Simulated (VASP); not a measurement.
# V2CuS4 (Fd-3m) in VASP: single point with r2SCAN

Aim: the single point of V2CuS4 with r2SCAN.

All numbers are computed with VASP 6.6.1; they aren't measurements. Logs are shortened: lines on timing, memory, paths and dates and some standing lists are left out, and cuts for length are marked.

**1. The cell of the first run**

The structure is cubic, space group Fd-3m (No. 227). The conventional cell has a = 9.857 Å, b = 9.857 Å, c = 9.857 Å, α = 90.00°, β = 90.00°, γ = 90.00°. Within 3.2 Å of V (site symmetry -3m) lie 6 S at 2.41 Å. Cu (site symmetry -43m) has 4 S at 2.23 Å within 3.0 Å. Within 3.0 Å of S (site symmetry 3m) lie 1 Cu at 2.23 Å and 3 V at 2.41 Å.

**2. Single point, r2SCAN, collinear spin, ferromagnetic start**

Input file POSCAR:

```
V2CuS4
1.0
    0.0000000000      4.9286786677      4.9286786677
    4.9286786677      0.0000000000      4.9286786677
    4.9286786677      4.9286786677      0.0000000000
V Cu S
4 2 8
Direct
    0.1250000000      0.6250000000      0.6250000000
    0.6250000000      0.1250000000      0.6250000000
    0.6250000000      0.6250000000      0.6250000000
    0.6250000000      0.6250000000      0.1250000000
    0.2500000000      0.2500000000      0.2500000000
    0.0000000000      0.0000000000      0.0000000000
    0.3807378112      0.3807378112      0.8577865665
    0.8692621888      0.8692621888      0.8692621888
    0.3807378112      0.3807378112      0.3807378112
    0.3922134335      0.8692621888      0.8692621888
    0.8692621888      0.3922134335      0.8692621888
    0.8577865665      0.3807378112      0.3807378112
    0.3807378112      0.8577865665      0.3807378112
    0.8692621888      0.8692621888      0.3922134335
```

Input file INCAR.step1:

```
PREC = Accurate
ENCUT = 520
ISMEAR = 0
SIGMA = 0.1
LREAL = F
LASPH = T
NELM = 150
ISPIN = 2
MAGMOM = 2 2 2 2 0 0 0 0 0 0 0 0 0 0
LMAXMIX = 4
NBANDS = 78
GGA = PE
ALGO = Normal
EDIFF = 1E-4
LWAVE = T
LCHARG = F
KPAR = 4
```

Input file INCAR.step2:

```
PREC = Accurate
ENCUT = 520
EDIFF = 1E-7
ISMEAR = 0
SIGMA = 0.1
LREAL = F
LASPH = T
NELM = 150
ALGO = Normal
ISIF = 2
LWAVE = F
LCHARG = T
ISPIN = 2
MAGMOM = 2 2 2 2 0 0 0 0 0 0 0 0 0 0
LORBIT = 11
LMAXMIX = 4
METAGGA = R2SCAN
LMIXTAU = T
LVHAR = T
NBANDS = 78
ISTART = 1
KPAR = 4
```

Input file KPOINTS:

```
regular mesh
0
Gamma
  6 6 6
```

Potentials or basis: VASP PAW PBE potentials, release 64 (V_sv, Cu, S).

The run is started by

```sh
> cat potpaw_PBE.64/V_sv/POTCAR potpaw_PBE.64/Cu/POTCAR potpaw_PBE.64/S/POTCAR > POTCAR
> cp INCAR.step1 INCAR
> mpirun -np 4 vasp_std > vasp.out
> cp INCAR.step2 INCAR
> mpirun -np 4 vasp_std > vasp.out
```

OUTCAR:

```text
PREC = Accurate
   ENCUT = 520
   EDIFF = 1E-7
   ISMEAR = 0
   LREAL = F
   LASPH = T
   NELM = 150
   ISIF = 2
   ISPIN = 2
   LORBIT = 11
   METAGGA = R2SCAN
   ISTART = 1

 ion  position               nearest neighbor table
   1  0.125  0.625  0.625-   8 2.41   9 2.41   7 2.41  11 2.41  13 2.41  14 2.41
   2  0.625  0.125  0.625-   8 2.41   9 2.41   7 2.41  10 2.41  12 2.41  14 2.41
   3  0.625  0.625  0.625-   7 2.41  10 2.41  11 2.41  12 2.41  13 2.41  14 2.41
   4  0.625  0.625  0.125-   8 2.41   9 2.41  10 2.41  11 2.41  12 2.41  13 2.41
   5  0.250  0.250  0.250-   7 2.23  12 2.23  13 2.23   9 2.23
   6  0.000  0.000  0.000-  10 2.23  11 2.23  14 2.23   8 2.23
   7  0.381  0.381  0.858-   5 2.23   3 2.41   1 2.41   2 2.41
   8  0.869  0.869  0.869-   6 2.23   2 2.41   4 2.41   1 2.41
   9  0.381  0.381  0.381-   5 2.23   2 2.41   4 2.41   1 2.41
  10  0.392  0.869  0.869-   6 2.23   3 2.41   4 2.41   2 2.41
  11  0.869  0.392  0.869-   6 2.23   3 2.41   4 2.41   1 2.41
  12  0.858  0.381  0.381-   5 2.23   3 2.41   4 2.41   2 2.41
  13  0.381  0.858  0.381-   5 2.23   3 2.41   4 2.41   1 2.41
  14  0.869  0.869  0.392-   6 2.23   3 2.41   1 2.41   2 2.41

  LATTYP: Found a face centered cubic cell.
 ALAT       =     9.8573573354

  Lattice vectors:

 A1 = (   0.0000000000,   4.9286786677,   4.9286786677)
 A2 = (   4.9286786677,   0.0000000000,   4.9286786677)
 A3 = (   4.9286786677,   4.9286786677,   0.0000000000)

Analysis of symmetry for initial positions (statically):
=====================================================================
 Subroutine PRICEL returns:
 Original cell was already a primitive cell.

 Routine SETGRP: Setting up the symmetry group for a
 face centered cubic supercell.

 Subroutine GETGRP returns: Found 48 space group operations
 (whereof 24 operations were pure point group operations)
 out of a pool of 48 trial point group operations.

The static configuration has the point symmetry T_d .
 The point group associated with its full space group is O_h .

Analysis of symmetry for dynamics (positions and initial velocities):
=====================================================================
 Subroutine PRICEL returns:
 Original cell was already a primitive cell.

 Routine SETGRP: Setting up the symmetry group for a
 face centered cubic supercell.

 Subroutine GETGRP returns: Found 48 space group operations
 (whereof 24 operations were pure point group operations)
 out of a pool of 48 trial point group operations.

The dynamic configuration has the point symmetry T_d .
 The point group associated with its full space group is O_h .

Analysis of structural, dynamic, and magnetic symmetry:
=====================================================================
 Subroutine PRICEL returns:
 Original cell was already a primitive cell.

 Routine SETGRP: Setting up the symmetry group for a
 face centered cubic supercell.

 Subroutine GETGRP returns: Found 48 space group operations
 (whereof 24 operations were pure point group operations)
 out of a pool of 48 trial point group operations.

The overall configuration has the point symmetry T_d .
 The point group associated with its full space group is O_h .

 Subroutine INISYM returns: Found 48 space group operations
 (whereof 24 operations are pure point group operations),
 and found     1 'primitive' translations

----------------------------------------------------------------------------------------

                                     Primitive cell

  volume of cell :     239.4537

  direct lattice vectors                    reciprocal lattice vectors
     0.000000000  4.928678668  4.928678668    -0.101447068  0.101447068  0.101447068
     4.928678668  0.000000000  4.928678668     0.101447068 -0.101447068  0.101447068
     4.928678668  4.928678668  0.000000000     0.101447068  0.101447068 -0.101447068

  length of vectors
     6.970204216  6.970204216  6.970204216     0.175711476  0.175711476  0.175711476

  position of ions in fractional coordinates (direct lattice)
     0.125000000  0.625000000  0.625000000
     0.625000000  0.125000000  0.625000000
     0.625000000  0.625000000  0.625000000
     0.625000000  0.625000000  0.125000000
     0.250000000  0.250000000  0.250000000
     0.000000000  0.000000000  0.000000000
     0.380737811  0.380737811  0.857786567
     0.869262189  0.869262189  0.869262189
[... 93 lines left out ...]
   ISYM   =      2    0-nonsym 1-usesym 2-fastsym
   POTIM  = 0.5000    time-step for ionic-motion
   TEBEG  =    0.0;   TEEND  =   0.0 temperature during run
   PSTRESS=    0.0 pullay stress
   NELECT =     122.0000    total number of electrons
   NUPDOWN=      -1.0000    fix difference up-down
   EMIN   =  10.00;   EMAX   =-10.00  energy-range for DOS
   EFERMI =   0.00;   METHOD = LEGACY
   ISMEAR =     0;   SIGMA  =   0.10  broadening in eV -4-tet -1-fermi 0-gaus
   EFERMI_NEDOS =   21; number of points for ismear=-14 and -15
   IALGO  =     38    algorithm
   IMIX   =      4    mixing-type and parameters
     AMIX     =   0.40;   BMIX     =  1.00
     AMIX_MAG =   1.60;   BMIX_MAG =  1.00
  volume/ion in A,a.u.               =      17.10       115.42
  Fermi-wavevector in a.u.,A,eV,Ry     =   1.307538  2.470888 23.261272  1.709655
  Thomas-Fermi vector in A             =   2.438266
   LORBIT       =     11    0 simple, 1 ext, 2 COOP (PROOUT), +10 PAW based schemes
   METAGGA = R2SCAN    functional components
   LHFCALC =     F    Hartree Fock is set to
   AEXX    =    0.0000 exact exchange contribution
   IVDW    =     0    specifies the selected vdW correction
   LEPSILON=     F    determine dielectric tensor
   LRPA    =     F    only Hartree local field effects (RPA)
 spin polarized calculation
 Gauss-broadening in eV      SIGMA  =   0.10
  energy-cutoff  :      520.00
  volume of cell :      239.45
 maximum number of plane-waves:      6470
 NGX is ok and might be reduce to    54
   NGX = 25   NGY = 25   NGZ = 25

 number of electron     121.9999985 magnetization       6.0052135

 Free energy of the ion-electron system (eV)
  ---------------------------------------------------
  ext. energy  EPLUGINS =         0.00000000
  ---------------------------------------------------
  free energy    TOTEN  =      -156.21180125 eV

  energy without entropy =     -156.17350711  energy(sigma->0) =     -156.19265418

 E-fermi :   6.0968     XC(G=0): -11.2307

 val. band max:        6.0738977113   @ k =   0.5000   0.3333   0.0000
 cond. band min:       6.1229745233   @ k =  -0.3333   0.3333   0.1667
 fundamental gap:      0.0490768120
 Fermi energy:         6.0967582077

 spin component 1

 k-point     1 :       0.0000    0.0000    0.0000
  band No.  band energies     occupation
      1     -61.9615      1.00000
      2     -61.9572      1.00000
      3     -61.9572      1.00000
      4     -61.9572      1.00000
      5     -34.7340      1.00000
      6     -34.7339      1.00000
[... 1205 lines left out ...]
     72       7.8414      0.00000
     73       8.2033      0.00000
 Fermi energy:         6.0967582077

 spin component 2

 k-point     1 :       0.0000    0.0000    0.0000
  band No.  band energies     occupation
      1     -59.9160      1.00000
      2     -59.9113      1.00000
      3     -59.9113      1.00000
      4     -59.9113      1.00000
      5     -32.7470      1.00000
      6     -32.7470      1.00000
[... 1205 lines left out ...]
     72       8.7955      0.00000
     73       8.9084      0.00000
 [bands above 73 left out]

------------------------ aborting loop because EDIFF is reached ----------------------------------------

  FORCE on cell =-STRESS in cart. coord.  units (eV):
  Direction    XX          YY          ZZ          XY          YZ          ZX
  --------------------------------------------------------------------------------------
  -------------------------------------------------------------------------------------
  Total        0.0178367      0.0178367      0.0178367      0.0000000      0.0000000      0.0000000
  in kB        0.1193446      0.1193446      0.1193446      0.0000000      0.0000000      0.0000000
  external PRESSURE =       0.1193446 kB  Pullay stress =       0.0000000 kB

 VOLUME and BASIS-vectors are now :
 -----------------------------------------------------------------------------
  energy-cutoff  :      520.00
  volume of cell :      239.45
      direct lattice vectors                 reciprocal lattice vectors
     0.000000000  4.928678668  4.928678668    -0.101447068  0.101447068  0.101447068
     4.928678668  0.000000000  4.928678668     0.101447068 -0.101447068  0.101447068
     4.928678668  4.928678668  0.000000000     0.101447068  0.101447068 -0.101447068

 POSITION                                       TOTAL-FORCE (eV/Angst)
 -----------------------------------------------------------------------------------
      6.16085      3.69651      3.69651         0.000000      0.000000      0.000000
      3.69651      6.16085      3.69651         0.000000      0.000000      0.000000
      6.16085      6.16085      6.16085         0.000000      0.000000      0.000000
      3.69651      3.69651      6.16085         0.000000      0.000000      0.000000
      2.46434      2.46434      2.46434         0.000000      0.000000      0.000000
      0.00000      0.00000      0.00000         0.000000      0.000000      0.000000
      6.10429      6.10429      3.75307        -0.003572     -0.003572      0.003572
      8.56863      8.56863      8.56863        -0.003572     -0.003572     -0.003572
      3.75307      3.75307      3.75307         0.003572      0.003572      0.003572
      8.56863      6.21741      6.21741        -0.003572      0.003572      0.003572
      6.21741      8.56863      6.21741         0.003572     -0.003572      0.003572
      3.75307      6.10429      6.10429         0.003572     -0.003572     -0.003572
      6.10429      3.75307      6.10429        -0.003572      0.003572     -0.003572
      6.21741      6.21741      8.56863         0.003572      0.003572     -0.003572
 -----------------------------------------------------------------------------------
    total drift:                                0.000000     -0.000000      0.000000

  FREE ENERGIE OF THE ION-ELECTRON SYSTEM (eV)
  ---------------------------------------------------
  free  energy   TOTEN  =      -156.2118012502 eV

  energy  without entropy=     -156.1735071132  energy(sigma->0) =     -156.19265418

 total charge

# of ion       s       p       d       tot
------------------------------------------
    1        2.226   6.206   2.934  11.365
    2        2.226   6.206   2.934  11.365
    3        2.226   6.206   2.934  11.365
    4        2.226   6.206   2.934  11.365
    5        0.413   0.459   9.218  10.089
    6        0.413   0.459   9.218  10.089
    7        1.320   2.448   0.000   3.768
    8        1.320   2.448   0.000   3.768
    9        1.320   2.448   0.000   3.768
   10        1.320   2.448   0.000   3.768
   11        1.320   2.448   0.000   3.768
   12        1.320   2.448   0.000   3.768
   13        1.320   2.448   0.000   3.768
   14        1.320   2.448   0.000   3.768
--------------------------------------------------
tot         20.291  45.323  30.171  95.784

 magnetization (x)

# of ion       s       p       d       tot
------------------------------------------
    1        0.026   0.015   1.569   1.610
    2        0.026   0.015   1.569   1.610
    3        0.026   0.015   1.569   1.610
    4        0.026   0.015   1.569   1.610
    5        0.015   0.019  -0.132  -0.098
    6        0.015   0.019  -0.132  -0.098
    7       -0.006  -0.096   0.000  -0.102
    8       -0.006  -0.096   0.000  -0.102
    9       -0.006  -0.096   0.000  -0.102
   10       -0.006  -0.096   0.000  -0.102
   11       -0.006  -0.096   0.000  -0.102
   12       -0.006  -0.096   0.000  -0.102
   13       -0.006  -0.096   0.000  -0.102
   14       -0.006  -0.096   0.000  -0.102
--------------------------------------------------
tot          0.087  -0.667   6.010   5.430
```

It took 10 min on 4 MPI ranks of Intel Xeon 6975P-C (Granite Rapids), shared host; peak memory 0.85 GiB.

What came out:

```yaml
Free_energy: -156.2118 eV
Pressure: 0.0 GPa
Largest_force: 0.006 eV/Å
Band_gap_on_the_k_mesh: zero (filled and empty bands overlap)
Net_moment: 6.01 μB per cell
Site_moments: V +1.61; Cu -0.10; S -0.10 μB
Valence_electrons_inside_the_program's_atomic_spheres: V 11.37; Cu 10.09; S 3.77
```

Forces on the atoms (eV/Å):
```
V    0.000  0.000  0.000
V    0.000  0.000  0.000
V    0.000  0.000  0.000
V    0.000  0.000  0.000
Cu   0.000  0.000  0.000
Cu   0.000  0.000  0.000
S   -0.004 -0.004  0.004
S   -0.004 -0.004 -0.004
S    0.004  0.004  0.004
S   -0.004  0.004  0.004
S    0.004 -0.004  0.004
S    0.004 -0.004 -0.004
S   -0.004  0.004 -0.004
S    0.004  0.004 -0.004
```

Caveat: the PAW data sets were made with another functional, which shifts forces and pressure a little.
